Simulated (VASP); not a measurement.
# CuNiPd (P3m1) in VASP: single point with PBEsol

Aim: the single point of CuNiPd with PBEsol.

Program: VASP 6.6.1. These are calculated values, not measurements. Logs are shortened: lines on timing, memory, paths and dates and some standing lists are left out, and cuts for length are marked.

## Step 1: The cell of the first run

It takes space group P3m1 (No. 156, trigonal). Conventional cell: a = 2.659 Å, b = 2.659 Å, c = 6.353 Å, α = 90.00°, β = 90.00°, γ = 120.00°. Cu (site symmetry 3m) has 3 Ni at 2.49 Å and 6 Cu at 2.66 Å and 3 Pd at 2.69 Å within 3.3 Å. Within 3.3 Å of Ni (site symmetry 3m) lie 3 Cu at 2.49 Å and 6 Ni at 2.66 Å and 3 Pd at 2.66 Å. Pd (site symmetry 3m) has 6 Pd at 2.66 Å and 3 Ni at 2.66 Å and 3 Cu at 2.69 Å within 3.5 Å.

## Step 2: Single point, PBEsol, collinear spin, ferromagnetic start

Contents of INCAR:

```
PREC = Accurate
ENCUT = 520
EDIFF = 1E-6
ISMEAR = -1
SIGMA = 0.15
LREAL = False
LASPH = True
NELM = 150
ALGO = Normal
ISIF = 2
LWAVE = False
LCHARG = False
ISPIN = 2
MAGMOM = 0 0.5 0
LORBIT = 11
LMAXMIX = 4
GGA = PS
NBANDS = 26
```

Contents of KPOINTS:

```
Automatic mesh
0
Gamma
  16 16 6
```

Contents of POSCAR:

```
CuNiPd
1.0
    2.6591885530      0.0000000000      0.0000000000
   -1.3295942765      2.3029248404      0.0000000000
    0.0000000000      0.0000000000      6.3528230000
Cu Ni Pd
1 1 1
Direct
    0.0000000000      0.0000000000      0.0127320000
    0.6666666700      0.3333333300      0.3222740000
    0.3333333300      0.6666666700      0.6649930000
```

Potentials or basis: VASP PAW PBE potentials, release 64 (Cu, Ni, Pd).

Launch:

```
$ cat potpaw_PBE.64/Cu/POTCAR potpaw_PBE.64/Ni/POTCAR potpaw_PBE.64/Pd/POTCAR > POTCAR
$ mpirun -np 1 vasp_std > vasp.out
```

OUTCAR:

```text
PREC = Accurate
   ENCUT = 520
   EDIFF = 1E-6
   ISMEAR = -1
   LREAL = False
   LASPH = True
   NELM = 150
   ISIF = 2
   ISPIN = 2
   LORBIT = 11
   GGA = PS

 ion  position               nearest neighbor table
   1  0.000  0.000  0.013-   2 2.49   2 2.49   2 2.49   3 2.69   3 2.69   3 2.69
   2  0.667  0.333  0.322-   1 2.49   1 2.49   1 2.49   3 2.66   3 2.66   3 2.66
   3  0.333  0.667  0.665-   2 2.66   2 2.66   2 2.66   1 2.69   1 2.69   1 2.69

  LATTYP: Found a hexagonal cell.
 ALAT       =     2.6591885530
 C/A-ratio  =     2.3890081028

  Lattice vectors:

 A1 = (   2.6591885530,   0.0000000000,   0.0000000000)
 A2 = (  -1.3295942765,   2.3029248404,   0.0000000000)
 A3 = (   0.0000000000,   0.0000000000,   6.3528230000)

Analysis of symmetry for initial positions (statically):
=====================================================================
 Subroutine PRICEL returns:
 Original cell was already a primitive cell.

 Routine SETGRP: Setting up the symmetry group for a
 hexagonal supercell.

 Subroutine GETGRP returns: Found  6 space group operations
 (whereof  6 operations were pure point group operations)
 out of a pool of 24 trial point group operations.

The static configuration has the point symmetry C_3v.

Analysis of symmetry for dynamics (positions and initial velocities):
=====================================================================
 Subroutine PRICEL returns:
 Original cell was already a primitive cell.

 Routine SETGRP: Setting up the symmetry group for a
 hexagonal supercell.

 Subroutine GETGRP returns: Found  6 space group operations
 (whereof  6 operations were pure point group operations)
 out of a pool of 24 trial point group operations.

The dynamic configuration has the point symmetry C_3v.

Analysis of structural, dynamic, and magnetic symmetry:
=====================================================================
 Subroutine PRICEL returns:
 Original cell was already a primitive cell.

 Routine SETGRP: Setting up the symmetry group for a
 hexagonal supercell.

 Subroutine GETGRP returns: Found  6 space group operations
 (whereof  6 operations were pure point group operations)
 out of a pool of 24 trial point group operations.

The overall configuration has the point symmetry C_3v.

 Subroutine INISYM returns: Found  6 space group operations
 (whereof  6 operations are pure point group operations),
 and found     1 'primitive' translations

----------------------------------------------------------------------------------------

                                     Primitive cell

  volume of cell :      38.9041

  direct lattice vectors                    reciprocal lattice vectors
     2.659188553  0.000000000  0.000000000     0.376054567  0.217115206  0.000000000
    -1.329594276  2.302924840  0.000000000     0.000000000  0.434230411  0.000000000
     0.000000000  0.000000000  6.352823000     0.000000000  0.000000000  0.157410336

  length of vectors
     2.659188553  2.659188553  6.352823000     0.434230411  0.434230411  0.157410336

  position of ions in fractional coordinates (direct lattice)
     0.000000000  0.000000000  0.012732000
     0.666666670  0.333333330  0.322274000
     0.333333330  0.666666670  0.664993000

  ion indices of the primitive-cell ions
   primitive index   ion index
                 1           1
                 2           2
                 3           3

----------------------------------------------------------------------------------------

 KPOINTS: Automatic mesh

Automatic generation of k-mesh.
 Grid dimensions read from file:
 generate k-points for:   16   16    6

 Generating k-lattice:

  Cartesian coordinates                     Fractional coordinates (reciprocal lattice)
     0.023503410  0.013569700  0.000000000     0.062500000  0.000000000  0.000000000
     0.000000000  0.027139401  0.000000000     0.000000000  0.062500000  0.000000000
     0.000000000  0.000000000  0.026235056     0.000000000  0.000000000  0.166666667

  Length of vectors
     0.027139401  0.027139401  0.026235056

  Shift w.r.t. Gamma in fractional coordinates (k-lattice)
     0.000000000  0.000000000  0.000000000

 Subroutine IBZKPT returns following result:
 ===========================================

 Found    162 irreducible k-points:

 Following reciprocal coordinates:
            Coordinates               Weight
  0.000000  0.000000  0.000000      1.000000
  0.062500  0.000000  0.000000      6.000000
  0.125000  0.000000  0.000000      6.000000
  0.187500 -0.000000  0.000000      6.000000
  0.250000  0.000000  0.000000      6.000000
  0.312500  0.000000  0.000000      6.000000
[... 16 lines left out ...]
  0.187500  0.187500  0.000000      6.000000
  0.250000  0.187500  0.000000     12.000000
 [... further k-points ...]
   k-points           NKPTS =    162   k-points in BZ     NKDIM =    162   number of bands    NBANDS=     26
   number of dos      NEDOS =    301   number of ions     NIONS =      3
   total plane-waves  NPLWV =  19200
   dimension x,y,z NGX =    20 NGY =   20 NGZ =   48
   dimension x,y,z NGXF=    40 NGYF=   40 NGZF=   96
   ions per type =               1   1   1
   NGX,Y,Z   is equivalent  to a cutoff of  12.50, 12.50, 12.56 a.u.
   NGXF,Y,Z  is equivalent  to a cutoff of  25.01, 25.01, 25.12 a.u.
 SYSTEM =  unknown system
   PREC   = accura    normal or accurate (medium, high low for compatibility)
   ISTART =      0    job   : 0-new  1-cont  2-samecut
   ICHARG =      2    charge: 1-file 2-atom 10-const
   ISPIN  =      2    spin polarized calculation?
   LNONCOLLINEAR =      F non collinear calculations
   LSORBIT =      F    spin-orbit coupling
   LASPH  =      T    aspherical Exc in radial PAW
   ENCUT  =  520.0 eV  38.22 Ry    6.18 a.u.   4.94  4.94 11.81*2*pi/ulx,y,z
   NELM   =    150;   NELMIN=  2; NELMDL= -5     # of ELM steps
   EDIFF  = 0.1E-05   stopping-criterion for ELM
   LREAL  =      F    real-space projection
   EDIFFG = 0.1E-04   stopping-criterion for IOM
   NSW    =      0    number of steps for IOM
   IBRION =     -1    ionic relax: 0-MD 1-quasi-New 2-CG
   NFREE  =      0    steps in history (QN), initial steepest desc. (CG)
   ISIF   =      2    stress and relaxation
   ISYM   =      2    0-nonsym 1-usesym 2-fastsym
   POTIM  = 0.5000    time-step for ionic-motion
   TEBEG  =    0.0;   TEEND  =   0.0 temperature during run
   PSTRESS=    0.0 pullay stress
   NELECT =      31.0000    total number of electrons
   NUPDOWN=      -1.0000    fix difference up-down
   EMIN   =  10.00;   EMAX   =-10.00  energy-range for DOS
   EFERMI =   0.00;   METHOD = LEGACY
   ISMEAR =    -1;   SIGMA  =   0.15  broadening in eV -4-tet -1-fermi 0-gaus
   EFERMI_NEDOS =   21; number of points for ismear=-14 and -15
   IALGO  =     38    algorithm
   IMIX   =      4    mixing-type and parameters
     AMIX     =   0.40;   BMIX     =  1.00
     AMIX_MAG =   1.60;   BMIX_MAG =  1.00
  volume/ion in A,a.u.               =      12.97        87.51
  Fermi-wavevector in a.u.,A,eV,Ry     =   1.517738  2.868109 31.341415  2.303529
  Thomas-Fermi vector in A             =   2.626953
   LORBIT       =     11    0 simple, 1 ext, 2 COOP (PROOUT), +10 PAW based schemes
   GGA     = PS    functional components
   LHFCALC =     F    Hartree Fock is set to
   AEXX    =    0.0000 exact exchange contribution
   IVDW    =     0    specifies the selected vdW correction
   LEPSILON=     F    determine dielectric tensor
   LRPA    =     F    only Hartree local field effects (RPA)
 spin polarized calculation
  energy-cutoff  :      520.00
  volume of cell :       38.90
 maximum number of plane-waves:      1068
   NGX =  9   NGY =  9   NGZ = 23

 number of electron      31.0000005 magnetization       0.5010171

 Free energy of the ion-electron system (eV)
  ---------------------------------------------------
  ext. energy  EPLUGINS =         0.00000000
  ---------------------------------------------------
  free energy    TOTEN  =       -16.36944836 eV

  energy without entropy =      -16.10248414  energy(sigma->0) =      -16.23596625

 E-fermi :   8.2440     XC(G=0): -13.0087

 val. band max:        8.2409222096   @ k =   0.3750   0.1250   0.0000
 cond. band min:       8.2456185647   @ k =   0.2500   0.2500   0.1667
 fundamental gap:      0.0046963551
 Fermi energy:         8.2439518306

 spin component 1

 k-point     1 :       0.0000    0.0000    0.0000
  band No.  band energies     occupation
      1       0.0341      1.00000
      2       2.5706      1.00000
      3       3.4537      1.00000
      4       5.2238      1.00000
      5       5.2238      1.00000
      6       5.5467      1.00000
[... 18 lines left out ...]
     25      29.4940      0.00000
     26      30.0542      0.00000
[... 644 lines left out ...]
      4       4.6494      1.00000
      5       4.8413      1.00000
      6       5.2304      1.00000
[... 18 lines left out ...]
     25      22.4495      0.00000
     26      22.7185      0.00000

 [... further k-points ...]

 spin component 2

 k-point     1 :       0.0000    0.0000    0.0000
  band No.  band energies     occupation
      1       0.0297      1.00000
      2       2.5884      1.00000
      3       3.4951      1.00000
      4       5.2701      1.00000
      5       5.2701      1.00000
      6       5.5754      1.00000
[... 18 lines left out ...]
     25      29.5040      0.00000
     26      30.1049      0.00000
[... 644 lines left out ...]
      4       4.7219      1.00000
      5       4.9060      1.00000
      6       5.3002      1.00000
[... 18 lines left out ...]
     25      22.4764      0.00000
     26      22.7388      0.00000

 [... further k-points ...]

------------------------ aborting loop because EDIFF is reached ----------------------------------------

  FORCE on cell =-STRESS in cart. coord.  units (eV):
  Direction    XX          YY          ZZ          XY          YZ          ZX
  --------------------------------------------------------------------------------------
  -------------------------------------------------------------------------------------
  Total       -2.0782379     -2.0782379     -2.3098397      0.0000000      0.0000000      0.0000000
  in kB      -85.5874691    -85.5874691    -95.1254596      0.0000000      0.0000000      0.0000000
  external PRESSURE =     -88.7667993 kB  Pullay stress =       0.0000000 kB

 VOLUME and BASIS-vectors are now :
 -----------------------------------------------------------------------------
  energy-cutoff  :      520.00
  volume of cell :       38.90
      direct lattice vectors                 reciprocal lattice vectors
     2.659188553  0.000000000  0.000000000     0.376054567  0.217115206  0.000000000
    -1.329594276  2.302924840  0.000000000     0.000000000  0.434230411  0.000000000
     0.000000000  0.000000000  6.352823000     0.000000000  0.000000000  0.157410336

 POSITION                                       TOTAL-FORCE (eV/Angst)
 -----------------------------------------------------------------------------------
      0.00000      0.00000      0.08088         0.000000      0.000000     -0.130611
      1.32959      0.76764      2.04735        -0.000000     -0.000000      0.212131
     -0.00000      1.53528      4.22458         0.000000      0.000000     -0.081521
 -----------------------------------------------------------------------------------
    total drift:                                0.000000     -0.000001     -0.000425

  FREE ENERGIE OF THE ION-ELECTRON SYSTEM (eV)
  ---------------------------------------------------
  free  energy   TOTEN  =       -16.3694483568 eV

  energy  without entropy=      -16.1024841397  energy(sigma->0) =      -16.23596625

 total charge

# of ion       s       p       d       tot
------------------------------------------
    1        0.431   0.352   9.163   9.946
    2        0.440   0.389   8.302   9.131
    3        0.520   0.536   8.492   9.548
--------------------------------------------------
tot          1.392   1.278  25.956  28.626

 magnetization (x)

# of ion       s       p       d       tot
------------------------------------------
    1       -0.003  -0.006   0.023   0.014
    2       -0.002  -0.006   0.454   0.446
    3       -0.001  -0.005   0.062   0.055
--------------------------------------------------
tot         -0.006  -0.017   0.538   0.515
```

Run time: 3.2 min. Hardware: 1 thread of AMD EPYC 9R45 (Zen 5), shared host; peak memory 0.35 GiB.

What came out:

| Quantity | Value |
| --- | --- |
| Free energy | -16.3694 eV |
| Pressure | -8.9 GPa |
| Largest force | 0.212 eV/Å |
| Net moment | 0.50 μB per cell |
| Site moments | Cu +0.01; Ni +0.45; Pd +0.06 μB |
| Valence electrons inside the program's atomic spheres | Cu 9.95; Ni 9.13; Pd 9.55 |

Forces in eV/Å, atoms in the order of the input:
```
Cu   0.000  0.000 -0.131
Ni   0.000  0.000  0.212
Pd   0.000  0.000 -0.082
```

Caveat: the cell stands under tension; the PAW data sets were made with another functional, which shifts forces and pressure a little.
